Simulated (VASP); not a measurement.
# CaSb2 with r2SCAN: from relaxation to properties

Aim: relax CaSb2 with r2SCAN, compute its properties on that cell and hold them against experiment. The steps: relaxing cell and atoms (r2SCAN), density, ELF and potential (r2SCAN), band structure (r2SCAN), density of states (r2SCAN), zone-centre phonons (r2SCAN), bands along the symmetry lines (r2SCAN + SOC) and total energy, forces and stress (r2SCAN), changed input. The start is a computed cell from the Materials Project.

Calculated with VASP 6.6.1; r2SCAN; plane waves and PAW (Ca_sv, Sb), in the first sound run; inputs show where later runs differ.

Experimental background.

For CaSb2, monoclinic (crushed Sb-flux-grown crystals, 300 K), “Superconductivity and Quantum Oscillations in Single Crystals of the Compensated Semimetal CaSb2” (2021, arxiv:2106.06175) gives, by powder XRD: lattice constant a 4.7404 Å [measurement temperature not stated, presumably room temperature]; lattice constant b 4.1796 Å [measurement temperature not stated, presumably room temperature]; lattice constant c 9.0712 Å [measurement temperature not stated, presumably room temperature].

Most raw output is cut from this account.

## 1. Starting point

Before any relaxation, the start is as follows. The structure is monoclinic, space group P2_1/m (No. 11). Conventional cell: a = 4.697 Å, b = 4.271 Å, c = 9.001 Å, α = 90.00°, β = 103.03°, γ = 90.00°. Nearest to Ca lie 8 Sb at 3.28 to 3.46 Å. Nearest to Sb lie 4 Sb at 2.91 to 3.49 Å and 4 Ca at 3.30 to 3.46 Å. Nearest to Sb lie 2 Sb at 2.96 Å and 4 Ca at 3.28 Å. Farther neighbours are not listed.

Structure file:

```xyz
6
Lattice="4.6967 0.0000 0.0000 0.0000 4.2708 0.0000 -2.0293 0.0000 8.7693" Properties=species:S:1:pos:R:3 pbc="T T T"
Ca    1.3383    1.0677    2.5237
Ca    1.3291    3.2031    6.2457
Sb    3.7197    1.0677    0.1708
Sb   -1.0523    3.2031    8.5985
Sb   -1.0172    1.0677    5.4104
Sb    3.6847    3.2031    3.3589
```

## 2. Relaxing cell and atoms (r2SCAN)

Properties are meant for the cell that this level of theory prefers, so cell and atoms are relaxed first (ISIF = 3) until forces and stress are small; EDIFFG sets the threshold. r2SCAN adds the kinetic-energy density, costs more than a GGA and is run with LASPH.

Input file INCAR:

```
SYSTEM = CaSb2
PREC = Accurate
ENCUT = 400
EDIFF = 1E-06
NELM = 100
ISMEAR = 0
SIGMA = 0.05
LREAL = .FALSE.
ALGO = Normal
METAGGA = R2SCAN
LASPH = .TRUE.
NBANDS = 26
LORBIT = 11
LWAVE = .FALSE.
LCHARG = .FALSE.
KPAR = 4
IBRION = 2
NSW = 60
ISIF = 3
EDIFFG = -0.01
```

Input file POSCAR:

```
CaSb2
1.0
    4.6967320623      0.0000000000      0.0000000000
    0.0000000000      4.2708039100      0.0000000000
   -2.0292980619      0.0000000000      8.7693030101
Ca Sb
2 4
Direct
    0.4092876500      0.2500000000      0.2877824600
    0.5907123500      0.7500000000      0.7122175400
    0.8003916700      0.2500000000      0.0194731400
    0.1996083300      0.7500000000      0.9805268600
    0.0499896000      0.2500000000      0.6169717100
    0.9500104000      0.7500000000      0.3830282900
```

Input file KPOINTS:

```
Automatic mesh
0
Gamma
5 5 3
0 0 0
```

Potentials, in the order of the species: Ca_sv and Sb (PBE family, release 64).

On the command line:

```
$ mpirun -np 4 vasp_std
```

Wall time 29 min (4 MPI ranks of AMD EPYC 7R43, shared host); peak memory 1 GiB; 1.9 h of CPU time.

The k-mesh is coarse for a metal. The PAW data sets were made with PBE, which is usual practice but a small mismatch for other functionals. The run keeps the 4 symmetry operations of its start, so it cannot find a distortion of lower symmetry.

Step by step (22 of 44):

| step | energy less that of the first step (eV) | largest force (eV/Å) | pressure (GPa) | volume (Å³) |
| --- | --- | --- | --- | --- |
| 1 | 0.0000 | 0.0527 | -0.04 | 175.90 |
| 3 | -0.0011 | 0.0225 | 0.09 | 175.57 |
| 5 | -0.0014 | 0.0203 | -0.04 | 176.05 |
| 7 | -0.0016 | 0.0169 | -0.02 | 175.98 |
| 9 | -0.0018 | 0.0303 | 0.00 | 175.88 |
| 11 | -0.0023 | 0.0281 | 0.00 | 175.67 |
| 13 | -0.0028 | 0.0326 | 0.00 | 175.58 |
| 15 | -0.0062 | 0.0947 | -0.01 | 175.19 |
| 17 | -0.0072 | 0.1120 | -0.01 | 175.00 |
| 19 | -0.0073 | 0.1173 | -0.01 | 174.92 |
| 21 | -0.0077 | 0.1254 | 0.03 | 174.67 |
| 24 | -0.0093 | 0.1107 | 0.05 | 174.77 |
| 26 | -0.0131 | 0.0681 | 0.20 | 174.82 |
| 28 | -0.0143 | 0.0709 | 0.16 | 175.23 |
| 30 | -0.0165 | 0.0673 | -0.20 | 176.94 |
| 32 | -0.0189 | 0.0488 | -0.04 | 176.66 |
| 34 | -0.0196 | 0.0374 | 0.01 | 176.50 |
| 36 | -0.0201 | 0.0442 | 0.05 | 176.31 |
| 38 | -0.0211 | 0.0515 | -0.14 | 176.96 |
| 40 | -0.0218 | 0.0260 | 0.02 | 176.51 |
| 42 | -0.0220 | 0.0226 | 0.02 | 176.52 |
| 44 | -0.0222 | 0.0084 | 0.01 | 176.64 |

| cell as run | before | after | change |
| --- | --- | --- | --- |
| a (Å) | 4.697 | 4.743 | +1.0 % |
| b (Å) | 4.271 | 4.266 | -0.1 % |
| c (Å) | 9.001 | 9.085 | +0.9 % |
| β (°) | 103.03 | 106.11 | +3.0 % |
| volume (Å³/atom) | 29.32 | 29.44 | +0.4 % |

The atoms that moved most (Å, as changes of fractional coordinates times the final cell):

| atom | dx | dy | dz | length |
| --- | --- | --- | --- | --- |
| Sb5 | -0.157 | 0.000 | -0.010 | 0.157 |
| Sb6 | 0.157 | 0.000 | 0.010 | 0.157 |
| Ca1 | 0.152 | 0.000 | -0.009 | 0.152 |
| Ca2 | -0.152 | 0.000 | 0.009 | 0.152 |
| Sb4 | -0.033 | 0.000 | -0.024 | 0.041 |
| Sb3 | 0.033 | 0.000 | 0.024 | 0.041 |

The relaxed structure:

```cif
data_structure
_symmetry_space_group_name_H-M 'P 1'
_symmetry_Int_Tables_number 1
_cell_length_a 4.7434
_cell_length_b 4.2663
_cell_length_c 9.0852
_cell_angle_alpha 90.000
_cell_angle_beta 106.107
_cell_angle_gamma 90.000
_cell_volume 176.64
loop_
_atom_site_label
_atom_site_type_symbol
_atom_site_fract_x
_atom_site_fract_y
_atom_site_fract_z
_atom_site_occupancy
Ca1 Ca 0.44109 0.25000 0.28717 1
Ca2 Ca 0.55891 0.75000 0.71283 1
Sb3 Sb 0.80871 0.25000 0.02233 1
Sb4 Sb 0.19129 0.75000 0.97767 1
Sb5 Sb 0.01610 0.25000 0.61540 1
Sb6 Sb 0.98390 0.75000 0.38460 1
```

Numbers from this step:

- electrons: 40
- bands: 26
- irreducible k-points: 24
- symmetry operations: 4
- free energy (TOTEN): -121.1578 eV
- Fermi energy: 6.330 eV
- pressure: 0.008093 GPa
- metallic: yes
- SCF cycles over all ionic steps: 271

It ends with a largest force of 0.008 eV/Å and a pressure of 0.01 GPa.

## 3. Density, ELF and potential (r2SCAN)

A single point on the relaxed cell gives a clean self-consistent state, with density, ELF and potential written out.

Changes to INCAR since step 2:

```diff
@@ -14,7 +14,5 @@
 LWAVE = .FALSE.
-LCHARG = .FALSE.
-KPAR = 4
-IBRION = 2
-NSW = 60
-ISIF = 3
-EDIFFG = -0.01
+LCHARG = .TRUE.
+ISIF = 2
+LELF = .TRUE.
+LVHAR = .TRUE.
```

Input file POSCAR:

```
CaSb2
1.0
    4.7416837771      0.0000000000     -0.1263469933
    0.0000000000      4.2663206452      0.0000000000
   -2.2870997100      0.0000000000      8.7926201213
Ca Sb
2 4
Direct
    0.4410885557      0.2500000000      0.2871665724
    0.5589114443      0.7500000000      0.7128334276
    0.8087143576      0.2500000000      0.0223305380
    0.1912856424      0.7500000000      0.9776694620
    0.0160952902      0.2500000000      0.6154024184
    0.9839047098      0.7500000000      0.3845975816
```

KPOINTS is that of step 2.

On the command line:

```
$ mpirun -np 4 vasp_std
```

Run time: 78 s. Hardware: 4 MPI ranks; peak memory 0.6 GiB.

Numbers from this step:

| Quantity | Value |
| --- | --- |
| SCF cycles | 13 |
| bands | 28 |
| free energy (TOTEN) | -121.1581 eV |
| pressure | 0.01161 GPa |

Valence electrons inside each PAW sphere by angular momentum. Sphere charges, by row:

| atom | s (e) | p (e) | d (e) | tot (e) |
| --- | --- | --- | --- | --- |
| Ca1 | 2.024 | 5.841 | 0.243 | 8.108 |
| Ca2 | 2.024 | 5.841 | 0.243 | 8.108 |
| Sb3 | 1.164 | 1.235 | 0.028 | 2.427 |
| Sb4 | 1.164 | 1.235 | 0.028 | 2.427 |
| Sb5 | 1.156 | 1.268 | 0.025 | 2.449 |
| Sb6 | 1.156 | 1.268 | 0.025 | 2.449 |

Electrostatic potential energy in the ac plane at fractional y = 0.250, with atoms of Ca and Sb within 0.2 Å of it. With pseudopotentials it is smooth inside the atoms' cores, unlike the true potential.

Ten even steps from '_' (-85 eV) to '@' (3 eV), each cell a mean:
```
@@@@@@@@@@@@@@@@%%==..__::**
@@@@@@@@@@@@@@@@@@##++++##@@
@@@@@@@@@@@@@@@@@@@@@@@@@@@@
@@@@@@@@@@@@@@@@@@@@@@@@@@@@
@@@@@@@@@@@@@@@@@@@@@@@@@@@@
@@@@@@@@@@@@@@@@@@@@@@@@@@@@
****##@@@@@@@@@@@@@@@@@@@@%%
....==##@@@@@@@@@@@@@@@@##--
____::##@@@@@@@@@@@@@@%%==__
____--%%@@@@@@@@@@@@@@##::__
..--##@@@@@@@@@@@@@@@@##==..
**%%@@@@@@@@@@@@@@@@@@%%##**
@@@@@@@@@@@@@@@@@@@@@@@@@@@@
@@@@@@@@@@@@@@@@@@@@@@@@@@@@
@@@@@@@@@@%%####%%%%@@@@@@@@
@@@@@@@@%%##****##%%@@@@@@@@
@@@@@@%%##++++++##%%@@@@@@@@
@@@@@@%%**++++**##%%@@@@@@@@
@@@@@@%%##****##%%@@@@@@@@@@
@@@@@@@@%%%%%%%%@@@@@@@@@@@@
@@@@@@@@@@@@@@@@@@@@%%####%%
##@@@@@@@@@@@@@@@@%%++::::==
##@@@@@@@@@@@@@@%%++..____..
##@@@@@@@@@@@@@@##--______::
```
Columns run along a (4.7 Å; values clipped at the 3rd and 97th percentile), rows up along c (9.1 Å). Atoms in or near the plane, at fractional coordinates: Ca at (0.44, 0.29), Sb at (0.81, 0.02), Sb at (0.02, 0.62).

ELF in the ac plane at fractional y = 0.250, with atoms of Ca and Sb within 0.2 Å of it. It is the smooth field of the valence electrons, not physical close to the nuclei.

Ten even steps from '_' (0.03) to '@' (0.92), each cell a mean:
```
++--..______--%%@@@@%%######
--..________--%%@@@@@@@@%%**
..__________--##@@@@@@%%**--
____________..==##%%##++--..
::------::....::--==--......
**####%%##==::........::==++
%%%%@@@@@@##==..__::==##%%%%
%%%%@@@@@@%%==....++%%@@@@%%
**##@@@@@@##--..--##@@@@@@##
++##%%@@%%++::..++%%@@@@@@**
**##%%##++--....++%%@@@@%%**
******==::..__..==##%%%%##**
====--::________..--++**++++
::::..______________..------
..________==****==..__......
________++########--________
______--##**++**##--________
::____==##**++##**::__..::::
++::__--######**--__::++****
%%++..__--====....==%%@@@@@@
@@##--________..++%%@@@@@@@@
%%##==..______==%%@@@@@@@@%%
##**==::____::**%%@@%%##**##
**++--..____::##@@%%##++****
```
Columns run along a (4.7 Å), rows up along c (9.1 Å). Atoms in or near the plane, at fractional coordinates: Ca at (0.44, 0.29), Sb at (0.81, 0.02), Sb at (0.02, 0.62).

Valence density in the ac plane at fractional y = 0.250, with atoms of Ca and Sb within 0.2 Å of it. It is the smooth field of the valence electrons, not physical close to the nuclei.

Ten steps, logarithmic in the rise over the least value, from '_' (-0.3 e/Å³) to '@' (6.0 e/Å³), each cell a mean:
```
======------====++++======++
====--------======++++++++==
==------------==============
--------------============--
========----------====----==
============----------======
++++++======--------========
====++++======----======++++
..--==++====------====++++==
..--++++====------====++==--
====++====------======++++==
========----------======++++
======------------==========
====--------================
--------==++****++==========
------==++##%%%%##++==------
------==##@@@@@@##++==------
----==++%%@@@@%%##==--------
======++##%%%%**++==========
========++++++==============
======================++++++
++======------====++++====++
++======----======++==::--==
======------====++++--__--==
```
Columns run along a (4.7 Å), rows up along c (9.1 Å). Atoms in or near the plane, at fractional coordinates: Ca at (0.44, 0.29), Sb at (0.81, 0.02), Sb at (0.02, 0.62).

In this run the pressure is 0.01 GPa, small enough to go on.

## 4. Band structure (r2SCAN)

Levels along the symmetry lines show where the bands peak and cross; KPOINTS_OPT computes them in the converged potential.

Changes to INCAR since step 3:

```diff
@@ -11,8 +11,6 @@
 LASPH = .TRUE.
-NBANDS = 26
+NBANDS = 36
 LORBIT = 11
 LWAVE = .FALSE.
-LCHARG = .TRUE.
-ISIF = 2
-LELF = .TRUE.
-LVHAR = .TRUE.
+LCHARG = .FALSE.
+KPAR = 4
```

POSCAR is that of step 3.

KPOINTS is that of step 3.

Input file KPOINTS_OPT:

```
Line mode
16
Line-mode
Reciprocal
  0.00000000   0.00000000   0.00000000 GAMMA
  0.00000000   0.00000000  -0.50000000 Y

  0.00000000   0.00000000  -0.50000000 Y
 -0.46323089   0.00000000  -0.25385197 H

 -0.46323089   0.00000000  -0.25385197 H
 -0.50000000   0.00000000   0.00000000 C

 -0.50000000   0.00000000   0.00000000 C
 -0.50000000  -0.50000000   0.00000000 E

 -0.50000000  -0.50000000   0.00000000 E
 -0.53676911  -0.50000000   0.25385197 M1

 -0.53676911  -0.50000000   0.25385197 M1
 -0.50000000  -0.50000000   0.50000000 A

 -0.50000000  -0.50000000   0.50000000 A
 -0.50000000   0.00000000   0.50000000 X

 -0.50000000   0.00000000   0.50000000 X
 -0.53676911   0.00000000   0.25385197 H1

 -0.46323089  -0.50000000  -0.25385197 M
  0.00000000  -0.50000000  -0.50000000 D

  0.00000000  -0.50000000  -0.50000000 D
  0.00000000  -0.50000000   0.00000000 Z

  0.00000000   0.00000000  -0.50000000 Y
  0.00000000  -0.50000000  -0.50000000 D
```

On the command line:

```
$ mpirun -np 4 vasp_std
```

It took 7.4 min on 4 MPI ranks; peak memory 1.1 GiB; 30 min of CPU time.

Spin-orbit coupling is off here; with elements this heavy it splits and shifts levels by tenths of an eV or more.

Numbers from this step:

```
bands    : 36
pressure : 0.01472 GPa
```

The electronic bands at the labelled points (eV, zero at the Fermi level; # counts the bands kept):

| point | #7 | #8 | #9 | #10 | #11 | #12 | #13 | #14 |
| --- | --- | --- | --- | --- | --- | --- | --- | --- |
| Γ | -2.71 | -2.53 | -0.87 | -0.10 | 0.34 | 1.01 | 1.02 | 1.82 |
| 0.53 of the way | -2.61 | -1.85 | -0.82 | -0.43 | 0.50 | 1.15 | 1.16 | 1.67 |
| Y | -2.69 | -1.18 | -1.12 | -0.49 | 0.74 | 0.88 | 1.31 | 1.65 |
| 0.47 of the way | -2.56 | -1.82 | -1.01 | -0.44 | 0.44 | 0.86 | 1.54 | 1.95 |
| H | -2.09 | -1.79 | -1.01 | -0.09 | 0.08 | 0.37 | 0.78 | 0.86 |
| 0.47 of the way | -2.19 | -1.96 | -0.81 | -0.28 | -0.13 | 0.59 | 0.80 | 0.97 |
| C | -2.51 | -1.90 | -0.70 | -0.39 | -0.23 | 0.76 | 0.76 | 1.01 |
| 0.47 of the way | -2.87 | -2.49 | -2.28 | -1.13 | 0.72 | 1.52 | 2.10 | 2.40 |
| E | -2.87 | -2.87 | -1.86 | -1.86 | 0.89 | 0.89 | 2.00 | 2.00 |
| 0.53 of the way | -2.91 | -2.91 | -1.92 | -1.92 | 0.91 | 0.91 | 2.19 | 2.19 |
| M1 | -2.99 | -2.99 | -2.06 | -2.06 | 0.99 | 0.99 | 2.54 | 2.54 |
| 0.53 of the way | -3.10 | -3.10 | -2.20 | -2.20 | 1.18 | 1.18 | 2.81 | 2.81 |
| A | -3.12 | -3.12 | -2.25 | -2.25 | 1.28 | 1.28 | 2.76 | 2.76 |
| 0.47 of the way | -3.23 | -2.15 | -1.98 | -1.24 | 1.02 | 1.28 | 2.13 | 2.48 |
| X | -1.91 | -1.72 | -1.27 | 0.02 | 0.40 | 0.42 | 0.46 | 0.51 |
| 0.47 of the way | -2.19 | -1.56 | -1.21 | 0.10 | 0.15 | 0.29 | 0.62 | 0.67 |
| H1 | -2.09 | -1.79 | -1.01 | -0.09 | 0.08 | 0.37 | 0.78 | 0.86 |
| jump to M | -2.99 | -2.99 | -2.06 | -2.06 | 0.99 | 0.99 | 2.54 | 2.54 |
| 0.47 of the way | -2.77 | -2.77 | -2.18 | -2.18 | 1.33 | 1.33 | 2.10 | 2.10 |
| D | -2.16 | -2.16 | -1.91 | -1.91 | -0.01 | -0.01 | 1.95 | 1.95 |
| 0.47 of the way | -2.11 | -2.11 | -1.83 | -1.83 | -0.01 | -0.01 | 1.23 | 1.23 |
| Z | -1.81 | -1.81 | -1.35 | -1.35 | -0.01 | -0.01 | 0.23 | 0.23 |
| jump to Y | -2.69 | -1.18 | -1.12 | -0.49 | 0.74 | 0.88 | 1.31 | 1.65 |
| 0.53 of the way | -2.45 | -2.08 | -1.13 | -1.03 | 0.75 | 0.95 | 1.08 | 1.82 |
| D | -2.16 | -2.16 | -1.91 | -1.91 | -0.01 | -0.01 | 1.95 | 1.95 |

Of the projections kept (Ca, Sb), the largest for each band there; the rest of the weight can lie on other orbitals:

| point | #7 | #8 | #9 | #10 | #11 | #12 | #13 | #14 |
| --- | --- | --- | --- | --- | --- | --- | --- | --- |
| Γ | Sb 0.91 | Sb 0.93 | Sb 0.69 | Sb 0.81 | Sb 0.70 | Sb 0.94 | Sb 0.64 | Sb 0.72 |
| Y | Sb 0.95 | Sb 0.83 | Sb 0.74 | Sb 0.88 | Sb 0.87 | Ca 0.64 | Sb 0.89 | Sb 0.71 |
| H | Sb 0.96 | Sb 0.88 | Sb 0.91 | Sb 0.86 | Sb 0.74 | Sb 0.91 | Sb 0.77 | Sb 0.73 |
| C | Sb 0.85 | Sb 0.98 | Sb 0.88 | Sb 0.88 | Sb 0.73 | Sb 0.91 | Sb 0.76 | Sb 0.71 |
| E | Sb 0.86 | Sb 0.86 | Sb 0.81 | Sb 0.81 | Sb 0.86 | Sb 0.86 | Ca 0.54 | Ca 0.54 |
| M1 | Sb 0.86 | Sb 0.86 | Sb 0.82 | Sb 0.82 | Sb 0.73 | Sb 0.73 | Ca 0.50 | Ca 0.50 |

There is no gap at this level.

## 5. Density of states (r2SCAN)

A density of states needs more k-points than a total energy; ISMEAR = -5 takes tetrahedra, and LORBIT projects the states on the PAW spheres. The mesh is finer than in the run before.

Changes to INCAR since step 4:

```diff
@@ -5,3 +5,3 @@
 NELM = 100
-ISMEAR = 0
+ISMEAR = -5
 SIGMA = 0.05
@@ -16 +16,2 @@
 KPAR = 4
+NEDOS = 2001
```

POSCAR is that of step 4.

Input file KPOINTS:

```
Automatic mesh
0
Gamma
7 8 4
0 0 0
```

On the command line:

```
$ mpirun -np 4 vasp_std
```

It took 5 min on 4 MPI ranks; peak memory 1.5 GiB.

With tetrahedra the forces and stress of a metal are not exact derivatives of the energy.

This step gave:

```yaml
scf_cycles: 14
irreducible_k_points: 75
free_energy_toten: -121.1372 eV
fermi_energy: 6.269 eV
pressure: 0.04708 GPa
dos_at_the_fermi_level: 0.1076 states/eV/cell
```

The density of states has structure finer than the step of the table below, so its rows give means over 0.5 eV, whole bins alone (the curve runs from -12.0 to 2.90 eV). Peaks (eV: height): total -2.90: 4.90, -2.17: 4.59, 0.94: 4.70, 2.41: 7.22; Sb p -4.46: 1.06, -2.90: 1.53, -2.17: 1.42, 0.94: 1.18; Ca d 1.34: 0.523, 2.41: 2.02; Sb s -11.32: 1.44, -9.04: 1.66, -8.63: 1.61, -8.05: 1.31; Ca s -4.62: 0.0717, 1.02: 0.0379, 2.41: 0.0972.

States under -12.0 eV and over 2.9 eV are left out. Density of states against energy, zero at the Fermi level; means over each step; values in states/eV/cell:

| energy (eV) | total | Sb p | Ca d | Sb s | Ca s |
| --- | --- | --- | --- | --- | --- |
| -11.5 | 2.46 | 0.0459 | 0.00288 | 1.23 | 0.00494 |
| -11.0 | 2.02 | 0.0484 | 0.00386 | 1.02 | 0.00295 |
| -10.5 | 1.73 | 0.0472 | 0.00415 | 0.889 | 0.00200 |
| -10.0 | 0.780 | 0.0214 | 0.00268 | 0.408 | 5.5e-4 |
| -9.5 | 1.50 | 0.0378 | 0.00520 | 0.824 | 7.6e-4 |
| -9.0 | 2.40 | 0.0609 | 0.00858 | 1.30 | 0.00169 |
| -8.5 | 2.23 | 0.0572 | 0.00919 | 1.23 | 0.00438 |
| -8.0 | 1.17 | 0.0337 | 0.00384 | 0.666 | 0.00148 |
| -7.5 | 0.447 | 0.0140 | 0.00169 | 0.265 | 3.2e-4 |
| -7.0 | 0.184 | 0.00465 | 6.6e-4 | 0.115 | 3.8e-5 |
| -6.5 | 3.0e-4 | 0 | 0 | 1.9e-4 | 0 |
| -6.0 | 0 | 0 | 0 | 0 | 0 |
| -5.5 | 0.0654 | 0.0200 | 4.3e-4 | 6.3e-4 | 3.6e-4 |
| -5.0 | 1.70 | 0.497 | 0.0147 | 0.0256 | 0.0164 |
| -4.5 | 3.57 | 0.985 | 0.0296 | 0.0830 | 0.0503 |
| -4.0 | 3.14 | 0.908 | 0.0313 | 0.0886 | 0.0265 |
| -3.5 | 3.48 | 1.05 | 0.0481 | 0.0786 | 0.0221 |
| -3.0 | 4.52 | 1.41 | 0.0906 | 0.114 | 0.0176 |
| -2.5 | 3.85 | 1.19 | 0.105 | 0.107 | 0.0146 |
| -2.0 | 4.33 | 1.33 | 0.178 | 0.114 | 0.0128 |
| -1.5 | 3.51 | 1.08 | 0.189 | 0.0852 | 0.00839 |
| -1.0 | 2.28 | 0.691 | 0.144 | 0.0484 | 0.00494 |
| -0.5 | 1.36 | 0.419 | 0.0871 | 0.0414 | 0.00347 |
| 0.0 | 0.455 | 0.126 | 0.0350 | 0.0229 | 0.00167 |
| 0.5 | 3.68 | 0.914 | 0.365 | 0.160 | 0.0210 |
| 1.0 | 4.44 | 1.11 | 0.456 | 0.177 | 0.0335 |
| 1.5 | 2.97 | 0.698 | 0.363 | 0.115 | 0.0249 |
| 2.0 | 3.06 | 0.548 | 0.510 | 0.0994 | 0.0497 |
| 2.5 | 5.91 | 0.619 | 1.70 | 0.125 | 0.0752 |

Force by atom:

| atom | x (eV/Å) | y (eV/Å) | z (eV/Å) | size |
| --- | --- | --- | --- | --- |
| Ca1 | 0.0129 | 0.0000 | -0.0241 | 0.0273 |
| Ca2 | -0.0129 | 0.0000 | 0.0241 | 0.0273 |
| Sb3 | -0.0373 | 0.0000 | -0.0698 | 0.0792 |
| Sb4 | 0.0373 | 0.0000 | 0.0698 | 0.0792 |
| Sb5 | 0.0219 | 0.0000 | -0.0352 | 0.0414 |
| Sb6 | -0.0219 | 0.0000 | 0.0352 | 0.0414 |

The finer mesh and the other smearing move the Fermi level by -0.06 eV from the 5×5×3 run, one measure of the sampling error in the zero of the bands above. Of the states within 0.3 eV of the Fermi level, the largest shares in the PAW spheres are Sb p 28 % and Ca d 8 %. The rest lies in smaller channels or between the spheres.

(Part 1 of 2 ends here.)

[Lines on the potential files, build, host, timing and source positions are cut from VASP's logs without a mark.]

[Logs are printed without paths, hosts, clocks, repeated set-up lines and the standing remarks that a program may print on its own settings, such as how far it seeks lower states.]

[Hosts, paths, dates, database ids (printed as entryN), source tags and the programs' standing remarks are cut or masked in the printed files.]

[A measured line is paired with the nearest computed mode of its activity, which favours agreement.]

[In band tables of VASP the shares of atoms and orbitals are scaled to a sum of 1 inside the atoms' spheres.]
